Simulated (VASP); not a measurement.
Sn2H7N4F4 (a cell with a defect), 17 atoms in the cell. The cell holds a defect, 17 atoms: a = 6.497 Å, b = 5.588 Å, c = 5.041 Å, α = 74.98°, β = 90.00°, γ = 106.90°. 

```yaml
Program: VASP 6.6.1
Task: single point
Functional: PBE
Potentials_or_basis: VASP PAW PBE potentials, release 64 (Sn_d, F, N, H)
Cutoff: 520 eV
k_mesh: 2 × 3 × 3
Occupations: fermi-dirac, width 0.05 eV
Spin: no spin polarisation
Dipole_correction: no
Further_INCAR_settings: LREAL = Auto; ALGO = Fast; EDIFF = 1e-06; NBANDS = 56
```

Potentials or basis: VASP PAW PBE potentials, release 64 (Sn_d, F, N, H).

Command:

```console
$ cat potpaw_PBE.64/Sn_d/POTCAR potpaw_PBE.64/F/POTCAR potpaw_PBE.64/N/POTCAR potpaw_PBE.64/H/POTCAR > POTCAR
$ mpirun -np 1 vasp_std > vasp.out
```

Hardware: 1 thread of Intel(R) Xeon(R) Platinum 8375C CPU @ 2.90GHz (Ice Lake), with other jobs on the host.

Task: How long does it take, and how much memory?

Result: Run time: 4.6 min on 1 thread of Intel(R) Xeon(R) Platinum 8375C CPU @ 2.90GHz (Ice Lake), on a shared host, peak memory 0.3 GiB. Counts: scf iterations 20, k points 10.
